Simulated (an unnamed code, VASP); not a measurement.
**Cross-check of In8As7 between VASP and the unnamed code**

Aim: how closely do two programs agree when they are given the same cell, functional and k mesh? The structure shown is the end of the VASP relaxation below.

Main program and level: unnamed code; plane waves, with VASP 6.6.1 beside it; single point at PBE.

## Step 1: Starting point

The cell holds 15 atoms: 8 In and 7 As. Cell: a = 8.793 Å, b = 8.793 Å, c = 8.793 Å, α = 60.0°, β = 60.0°, γ = 60.0°. It derives from InAs. Nearest the centre at fractional (0.375, 0.375, 0.625): In8 at 1.51 Å, As9 at 2.19 Å, In5 at 3.43 Å, In3 at 3.43 Å, In4 at 3.48 Å, In6 at 3.48 Å, As10 at 3.80 Å, As12 at 3.81 Å.

## Step 2: VASP: relaxation, PBE

This run makes the geometry at which the two programs are then compared.

Lines of VASP's logs that name or quote its potential files are left out.

INCAR

```
SYSTEM = In8As7
PREC = Normal
ENCUT = 280
EDIFF = 1E-05
NELM = 120
ISMEAR = 1
SIGMA = 0.15
LREAL = Auto
ALGO = Fast
GGA = PE
NBANDS = 44
LORBIT = 11
LWAVE = .FALSE.
LCHARG = .FALSE.
NCORE = 5
IBRION = 2
NSW = 60
ISIF = 2
EDIFFG = -0.05
POTIM = 0.4
MAXMIX = 40
ISYM = 0
```

POSCAR

```
In8As7
1.0
    0.0000000000      6.2178014454      6.2178014454
    6.2178014454      0.0000000000      6.2178014454
    6.2178014454      6.2178014454      0.0000000000
In As
8 7
Direct
   -0.0009105927     -0.0007179304      0.0010250583
    0.0009943502      0.0000376812      0.5018721516
    0.0016861949      0.4967008877      0.0006672167
   -0.0016669571      0.5046084058      0.4982194768
    0.4975190830      0.0014712370     -0.0015357725
    0.4987720755     -0.0019313534      0.5021053772
    0.5013512943      0.4971473724     -0.0007093165
    0.4981910431      0.4965055152      0.5042520053
    0.3760819451      0.3729610386      0.3778572188
    0.3779214586      0.8728937702      0.3744981871
    0.3706207719      0.8746128543      0.8782688172
    0.8757068518      0.3767870323      0.3728591102
    0.8701435484      0.3760121246      0.8746107092
    0.8736421770      0.8742984347      0.3785443355
    0.8764716242      0.8750350317      0.8749615948
```

KPOINTS

```
Automatic mesh
0
Gamma
3 3 3
0 0 0
```

PAW data sets: In and As (PBE family, release 64).

Launch:

```
$ mpirun -np 5 vasp_std
```

Numbers of over 12 decimals in the logs are rounded to 6 here.

The program printed:

```text
[banner, memory and clock lines left out]
running    5 mpi-ranks, on    1 nodes
 distrk:  each k-point on    5 cores,    1 groups
 distr:  one band on    5 cores,    1 groups

 POSCAR found type information on POSCAR InAs
 POSCAR found :  2 types and      15 ions
|                                                                             |
|           W    W    AA    RRRRR   N    N  II  N    N   GGGG   !!!           |
|           W    W   A  A   R    R  NN   N  II  NN   N  G    G  !!!           |
|           W    W  A    A  R    R  N N  N  II  N N  N  G       !!!           |
|           W WW W  AAAAAA  RRRRR   N  N N  II  N  N N  G  GGG   !            |
|           WW  WW  A    A  R   R   N   NN  II  N   NN  G    G                |
|           W    W  A    A  R    R  N    N  II  N    N   GGGG   !!!           |
|                                                                             |
|     For optimal performance we recommend to set                             |
|       NCORE = 2 up to number-of-cores-per-socket                            |
|     NCORE specifies how many cores store one orbital (NPAR=cpu/NCORE).      |
|     This setting can greatly improve the performance of VASP for DFT.       |
|     The default, NCORE=1 might be grossly inefficient on modern             |
|     multi-core architectures or massively parallel machines. Do your        |
|     Unfortunately you need to use the default for GW and RPA                |
|     calculations (for HF NCORE is supported but not extensively tested      |
|     yet).                                                                   |
|                                                                             |

 LDA part: xc-table for (Slater+PW92), standard interpolation
 POSCAR, INCAR and KPOINTS ok, starting setup
 FFT: planning ... GRIDC
 FFT: planning ... GRID_SOFT
 FFT: planning ... GRID
 WAVECAR not read
 entering main loop
       N       E                     dE             d eps       ncg     rms          rms(c)
DAV:   1     0.174526835387E+03    0.17453E+03   -0.13643E+04  1232   0.621E+02
DAV:   2    -0.378033026121E+02   -0.21233E+03   -0.20358E+03  1504   0.127E+02
DAV:   3    -0.563201893951E+02   -0.18517E+02   -0.18274E+02  1540   0.398E+01
DAV:   4    -0.567063858175E+02   -0.38620E+00   -0.38492E+00  1584   0.649E+00
DAV:   5    -0.567119291327E+02   -0.55433E-02   -0.55414E-02  1536   0.777E-01    0.113E+01
RMM:   6    -0.548715033290E+02    0.18404E+01   -0.27165E+00  1232   0.359E+00    0.634E+00
RMM:   7    -0.546941917319E+02    0.17731E+00   -0.28497E+00  1232   0.352E+00    0.167E+00
RMM:   8    -0.546749794750E+02    0.19212E-01   -0.56162E-01  1232   0.203E+00    0.563E-01
RMM:   9    -0.546510733780E+02    0.23906E-01   -0.75344E-02  1241   0.797E-01    0.272E-01
RMM:  10    -0.546544457453E+02   -0.33724E-02   -0.23323E-02  1240   0.382E-01    0.197E-01
RMM:  11    -0.546531643556E+02    0.12814E-02   -0.72357E-03  1232   0.241E-01    0.552E-02
RMM:  12    -0.546532312958E+02   -0.66940E-04   -0.79889E-04  1243   0.943E-02    0.444E-02
RMM:  13    -0.546531489464E+02    0.82349E-04   -0.98795E-05  1245   0.334E-02    0.219E-02
RMM:  14    -0.546531346719E+02    0.14274E-04   -0.11842E-04  1227   0.260E-02    0.243E-03
RMM:  15    -0.546531370338E+02   -0.23619E-05   -0.17169E-05   844   0.128E-02
   1 F= -.54653137E+02 E0= -.54644227E+02  d E =-.546531E+02
[...]
2 F= -.54677410E+02 E0= -.54668527E+02  d E =-.242727E-01
[...]
3 F= -.54686735E+02 E0= -.54677913E+02  d E =-.335983E-01
[...]
4 F= -.54686758E+02 E0= -.54677943E+02  d E =-.336210E-01
[...]
5 F= -.54688823E+02 E0= -.54680174E+02  d E =-.206460E-02
[...]
6 F= -.54692181E+02 E0= -.54684134E+02  d E =-.542314E-02
[...]
7 F= -.54692358E+02 E0= -.54684497E+02  d E =-.560024E-02
 curvature:  -3.06 expect dE=-0.339E-02 dE for cont linesearch -0.155E-05
 trial: gam= 0.60688 g(F)=  0.111E-02 g(S)=  0.000E+00 ort =-0.316E-04 (trialstep = 0.217E+01)
 search vector abs. value=  0.179E-02
 bond charge predicted
       N       E                     dE             d eps       ncg     rms          rms(c)
DAV:   1    -0.546939350075E+02   -0.15861E-02   -0.51911E-02  1312   0.740E-01    0.776E-02
RMM:   2    -0.546941093300E+02   -0.17432E-03   -0.27336E-03  1232   0.165E-01    0.737E-02
RMM:   3    -0.546941269272E+02   -0.17597E-04   -0.49135E-04  1232   0.754E-02    0.461E-02
RMM:   4    -0.546941162409E+02    0.10686E-04   -0.12696E-04  1234   0.350E-02    0.303E-02
RMM:   5    -0.546941063512E+02    0.98898E-05   -0.32247E-05   985   0.177E-02
   8 F= -.54694106E+02 E0= -.54686773E+02  d E =-.174806E-02
 trial-energy change:   -0.001748  1 .order   -0.001713   -0.002353   -0.001073
 step:   3.9801(harm=  3.9801)  dis= 0.00995  next Energy=   -54.694521 (dE=-0.216E-02)
 reached required accuracy - stopping structural energy minimisation
```

From OUTCAR (step 2):

```text
ion  position               nearest neighbor table
   1  0.999  0.999  0.001-  11 2.67  15 2.68  13 2.71  14 2.71
   2  0.001  0.000  0.502-  15 2.68  14 2.70  12 2.71  10 2.71
   3  0.002  0.497  0.001-  12 2.67  15 2.72  13 2.72
   4  0.998  0.505  0.498-  14 2.65  12 2.70  13 2.70   9 2.71
   5  0.498  0.001  0.998-  11 2.69  10 2.70  15 2.72
   6  0.499  0.998  0.502-  10 2.68  14 2.69   9 2.69  11 2.70
   7  0.501  0.497  0.999-  13 2.65  11 2.71   9 2.72
   8  0.498  0.497  0.504-   9 2.67  10 2.70  12 2.71
   9  0.376  0.373  0.378-   8 2.67   6 2.69   4 2.71   7 2.72
  10  0.378  0.873  0.374-   6 2.68   5 2.70   8 2.70   2 2.71
  11  0.371  0.875  0.878-   1 2.67   5 2.69   6 2.70   7 2.71
  12  0.876  0.377  0.373-   3 2.67   4 2.70   2 2.71   8 2.71
  13  0.870  0.376  0.875-   7 2.65   4 2.70   1 2.71   3 2.72
  14  0.874  0.874  0.379-   4 2.65   6 2.69   2 2.70   1 2.71
  15  0.876  0.875  0.875-   1 2.68   2 2.68   3 2.72   5 2.72

 Found     14 irreducible k-points:

   k-points           NKPTS =     14   k-points in BZ     NKDIM =     14   number of bands    NBANDS=     44

   dimension x,y,z NGX =    36 NGY =   36 NGZ =   36
   dimension x,y,z NGXF=    72 NGYF=   72 NGZF=   72

   ENCUT  =  280.0 eV  20.58 Ry    4.54 a.u.  12.00 12.00 12.00*2*pi/ulx,y,z

   NELECT =      59.0000    total number of electrons

 k-points in reciprocal lattice and weights: Automatic mesh
   0.00000000  0.00000000  0.00000000       0.037
   0.33333333  0.00000000  0.00000000       0.074
   0.00000000  0.33333333  0.00000000       0.074
   0.00000000  0.00000000  0.33333333       0.074
   0.33333333  0.33333333  0.33333333       0.074
   0.33333333  0.33333333  0.00000000       0.074
   0.00000000  0.33333333  0.33333333       0.074
   0.33333333  0.00000000  0.33333333       0.074
  -0.33333333  0.33333333  0.00000000       0.074
[...]
-0.33333333  0.33333333 -0.33333333       0.074
   0.33333333 -0.33333333 -0.33333333       0.074

 average (electrostatic) potential at core
       1 -40.0244       2 -40.0223       3 -40.1644       4 -40.0225       5 -40.1562
       6 -40.0193       7 -40.1633       8 -40.1430       9 -51.8264      10 -51.8238
      11 -51.8292      12 -51.8284      13 -51.8354      14 -51.7267      15 -51.8367

 E-fermi :   2.5472

 k-point     1 :       0.0000    0.0000    0.0000
  band No.  band energies     occupation
    ...
     26       1.4203      2.00000
     27       1.9651      2.00000
     28       1.9674      2.00000
     29       1.9709      2.00000
     30       2.2780      2.02931
     31       3.0418     -0.00003
     32       3.0426     -0.00003
     33       3.0457     -0.00003
     34       3.7917     -0.00000
     35       3.9862     -0.00000
    ...

 k-point     2 :       0.3333    0.0000    0.0000
  band No.  band energies     occupation
    ...
     26       1.3112      2.00000
     27       1.3152      2.00000
     28       1.7893      2.00000
     29       1.7901      2.00000
     30       2.5741      0.70151
     31       3.5238     -0.00000
     32       3.8075     -0.00000
     33       3.8153     -0.00000
     34       3.8505     -0.00000
     35       4.3344     -0.00000
    ...

 k-point     3 :       0.0000    0.3333    0.0000
  band No.  band energies     occupation
    ...
     26       1.3092      2.00000
     27       1.3147      2.00000
     28       1.7912      2.00000
     29       1.7952      2.00000
     30       2.5707      0.73811
     31       3.5248     -0.00000
     32       3.8016     -0.00000
     33       3.8124     -0.00000
     34       3.8543     -0.00000
     35       4.3419     -0.00000
    ...

  Total       -1.6087543     -1.6217078     -1.6467530      0.0281719      0.0621948      0.0053135
  in kB       -5.3611724     -5.4043397     -5.4878030      0.0938828      0.2072641      0.0177072
  external PRESSURE =      -5.4177717 kB  Pullay stress =       0.0000000 kB

  energy-cutoff  :      280.00
  volume of cell :      480.77
      direct lattice vectors                 reciprocal lattice vectors
     0.000000000  6.217801445  6.217801445    -0.080414276  0.080414276  0.080414276
     6.217801445  0.000000000  6.217801445     0.080414276 -0.080414276  0.080414276
     6.217801445  6.217801445  0.000000000     0.080414276  0.080414276 -0.080414276

 POSITION                                       TOTAL-FORCE (eV/Angst)
 -----------------------------------------------------------------------------------
      6.22889      6.21829     12.41671        -0.014746     -0.000694      0.032187
      9.32947      3.11809      6.22238        -0.001323     -0.005362      0.004839
      9.29106      6.24394      3.12949        -0.000306      0.002327     -0.000229
      6.22051      9.31802      9.33205        -0.009794      0.021270     -0.026300
      6.24638      9.29202      3.13593         0.001530     -0.008839     -0.003222
      9.32669      6.22117      9.31461         0.014179     -0.010133     -0.004440
      9.29934      9.30131      6.17615         0.005956     -0.007834      0.021072
      6.25492      6.26555      6.16809         0.015190      0.006499     -0.001743
      4.66455      4.66804      4.64990         0.000228     -0.002870      0.022621
      7.76988      4.66736      7.76853        -0.019789      0.007934     -0.007934
     10.88598      7.76452      7.75667        -0.011489      0.026758      0.013751
      4.66132      7.77698      7.77301         0.015150     -0.017984     -0.018277
      7.76400     10.87512      7.76650         0.008875      0.006708     -0.006593
      7.78594      7.77768     10.87942        -0.014455     -0.016335     -0.009295
     10.87920     10.88288     10.87942         0.010795     -0.001444     -0.016437
 -----------------------------------------------------------------------------------
    total drift:                               -0.007360     -0.006897      0.067246

  FREE ENERGIE OF THE ION-ELECTRON SYSTEM (eV)
  ---------------------------------------------------
  free  energy   TOTEN  =       -54.6941063512 eV

  energy  without entropy=      -54.6721076675  energy(sigma->0) =      -54.68677346

 reached required accuracy - stopping structural energy minimisation

 total charge
# of ion       s       p       d       tot
------------------------------------------
    1        1.202   1.273   0.176   2.651
    2        1.202   1.274   0.176   2.653
    3        1.281   1.017   0.122   2.419
    4        1.202   1.273   0.176   2.651
    5        1.281   1.012   0.121   2.414
    6        1.202   1.273   0.176   2.651
    7        1.280   1.015   0.121   2.416
    8        1.283   1.005   0.119   2.407
    9        1.238   1.501   0.016   2.755
   10        1.239   1.501   0.016   2.755
   11        1.238   1.500   0.016   2.755
   12        1.239   1.501   0.016   2.755
   13        1.238   1.501   0.016   2.755
   14        1.231   1.522   0.015   2.769
   15        1.238   1.502   0.016   2.756
--------------------------------------------------
tot         18.596  19.668   1.297  39.562

[... 3 further parts left out ...]
```

CONTCAR:

```
In8As7
   1.00000000000000
     0.0000000000000000    6.2178014454000001    6.2178014454000001
     6.2178014454000001    0.0000000000000000    6.2178014454000001
     6.2178014454000001    6.2178014454000001    0.0000000000000000
  In              As
     8     7
Direct
     0.9976279860683465    0.9993331017877612    0.0024502317513417
     0.0008847026316082    0.9998517687322312    0.5005939468120876
     0.0066240426811047    0.4966879255221212    0.9975805128869328
     0.9995130460132452    0.5013464742496468    0.4990899390375161
     0.4970867493749932    0.0072599660097035    0.9973355130619558
     0.4992991466746581    0.9987557545355933    0.5012419050395310
     0.4968090506484481    0.4964923830955195    0.9991076638730573
     0.4968571239573067    0.4951474520019379    0.5108220789739784
     0.3741994697512276    0.3736372089424513    0.3765552264990569
     0.3752130366150038    0.8741879360290371    0.3754310859766531
     0.3727362168562043    0.8747576448774681    0.8760195069374647
     0.8756047323653808    0.3745166747846871    0.3751564488910946
     0.8747158697744561    0.3743587351575573    0.8743146218238965
     0.8741965920081616    0.8755241030458768    0.3766765840689724
     0.8751571027798576    0.8745649731284076    0.8751209040664757
```

This run has no spin polarisation. Its electron count is odd, so without a moment it is a metal by construction. The data set In keeps the semicore shell frozen, which is cheaper and a little less accurate.

[end of part 1 of 2]

[Lines on the potential files, build, host, timing and source positions are cut from VASP's logs without a mark.]

[Logs are printed without paths, hosts, clocks, repeated set-up lines and the standing remarks that a program may print on its own settings, such as how far it seeks lower states.]

[Hosts, paths, dates, database ids (printed as entryN), source tags and the programs' standing remarks are cut or masked in the printed files.]
